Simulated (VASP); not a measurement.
## How U changes SiNi3

Wanted: how far the results for SiNi3 hang on the Hubbard correction. The start is a cell from a database of measured crystal structures.

Method: PBE, spin-polarised from a ferromagnetic start; plane waves and PAW (Ni, Si), in the first sound run; inputs show where later runs differ, in VASP 6.6.1.

The database entry behind the starting cell differs from later determinations by our own check (an axis about 0.9 % long against later determinations), so it need not match the best structure at ambient conditions.

### 1. Starting point

Symmetry: Pm-3m, No. 221, cubic system. The conventional cell has a = 3.542 Å, b = 3.542 Å, c = 3.542 Å, α = 90.00°, β = 90.00°, γ = 90.00°. Nearest to Ni lie 8 Ni at 2.50 Å and 4 Si at 2.50 Å. Nearest to Si lie 12 Ni at 2.50 Å. Farther neighbours are not listed.

Coordinates:

```cif
data_structure
_symmetry_space_group_name_H-M 'P 1'
_symmetry_Int_Tables_number 1
_cell_length_a 3.5420
_cell_length_b 3.5420
_cell_length_c 3.5420
_cell_angle_alpha 90.000
_cell_angle_beta 90.000
_cell_angle_gamma 90.000
_cell_volume 44.44
loop_
_atom_site_label
_atom_site_type_symbol
_atom_site_fract_x
_atom_site_fract_y
_atom_site_fract_z
_atom_site_occupancy
Ni1 Ni 0.50000 0.50000 0.00000 1
Ni2 Ni 0.50000 0.00000 0.50000 1
Ni3 Ni 0.00000 0.50000 0.50000 1
Si4 Si 0.00000 0.00000 0.00000 1
```

### 2. Series over U, start order fm, U 0

U penalises partly filled orbitals; repeating the run over U shows how far moments and gap depend on it.

Input file INCAR:

```
SYSTEM = SiNi3
PREC = Accurate
ENCUT = 350
EDIFF = 1E-06
NELM = 150
ISMEAR = 1
SIGMA = 0.1
LREAL = .FALSE.
ALGO = Normal
GGA = PE
NBANDS = 28
ISPIN = 2
MAGMOM = 1 1 1 0
LASPH = .TRUE.
LMAXMIX = 4
LORBIT = 11
LWAVE = .FALSE.
LCHARG = .FALSE.
AMIX = 0.2
BMIX = 1E-04
AMIX_MAG = 0.8
BMIX_MAG = 1E-04
NEDOS = 1200
```

Input file POSCAR:

```
SiNi3
1.0
    3.5420000000      0.0000000000      0.0000000000
    0.0000000000      3.5420000000      0.0000000000
    0.0000000000      0.0000000000      3.5420000000
Ni Si
3 1
Direct
    0.5000000000      0.5000000000      0.0000000000
    0.5000000000      0.0000000000      0.5000000000
    0.0000000000      0.5000000000      0.5000000000
    0.0000000000      0.0000000000      0.0000000000
```

Input file KPOINTS:

```
Automatic mesh
0
Gamma
5 5 5
0 0 0
```

The projector-augmented-wave data sets are Ni and Si (PBE family, release 64).

Launch:

```console
> mpirun -np 1 vasp_std
```

Planned after this: series over U, start order AFM, U 0; series over U, start order fm, U 2; series over U, start order AFM, U 2; series over U, start order fm, U 5; series over U, start order AFM, U 5; series over U, start order fm, U 6; series over U, start order AFM, U 6; series over U, start order fm, U 8; series over U, start order AFM, U 8; summary.

Q: Predict the U = 8 eV, J = 0 eV, fm start.

For the ferromagnetic start without J, from U = 0 to 8 eV the mean moment goes from 0.00 to 0.51 μB, the cell stays metallic, and the pressure goes from -6.4 to -19.3 GPa. A jump between neighbouring rows can also mean that the runs ended in different spin or orbital states. U acts inside the PAW spheres, so the same number means something else in a code with other projectors.

| Item | Value |
| --- | --- |
| U = 2 eV, J = 0 eV, fm start | mean size of the moments 0.11 μB |
| U = 2 eV, J = 0 eV, afm start | mean size of the moments 0.11 μB |
| U = 5 eV, J = 0 eV, fm start | mean size of the moments 0.40 μB |
| U = 5 eV, J = 0 eV, afm start | mean size of the moments 0.17 μB |
| U = 6 eV, J = 0.5 eV, fm start | mean size of the moments 0.49 μB |
| U = 8 eV, J = 0 eV, fm start | mean size of the moments 0.51 μB |

Wall times in the study that this comes from, which may hold more runs than are used here (VASP, SiNi3, 4 atoms, k-mesh 5×5×5, cutoff 350 eV), all on 1 MPI rank of Intel Xeon 6975P-C (Granite Rapids), shared host:

| run | level | runs | wall time |
| --- | --- | --- | --- |
| SCF | PBE, spin-polarised | 1 | 19 s |
| SCF and DOS | PBE, spin-polarised | 1 | 21 s |
| SCF | PBE+U, spin-polarised | 5 | 16 to 42 s each |
| SCF and DOS | PBE+U, spin-polarised | 3 | 18 to 41 s each |

[Lines on the potential files, build, host, timing and source positions are cut from VASP's logs without a mark.]

[Logs are printed without paths, hosts, clocks, repeated set-up lines and the standing remarks that a program may print on its own settings, such as how far it seeks lower states.]

[Hosts, paths, dates, database ids (printed as entryN), source tags and the programs' standing remarks are cut or masked in the printed files.]

[Runs that stopped without an error message from VASP are left out.]

[In band tables of VASP the shares of atoms and orbitals are scaled to a sum of 1 inside the atoms' spheres.]
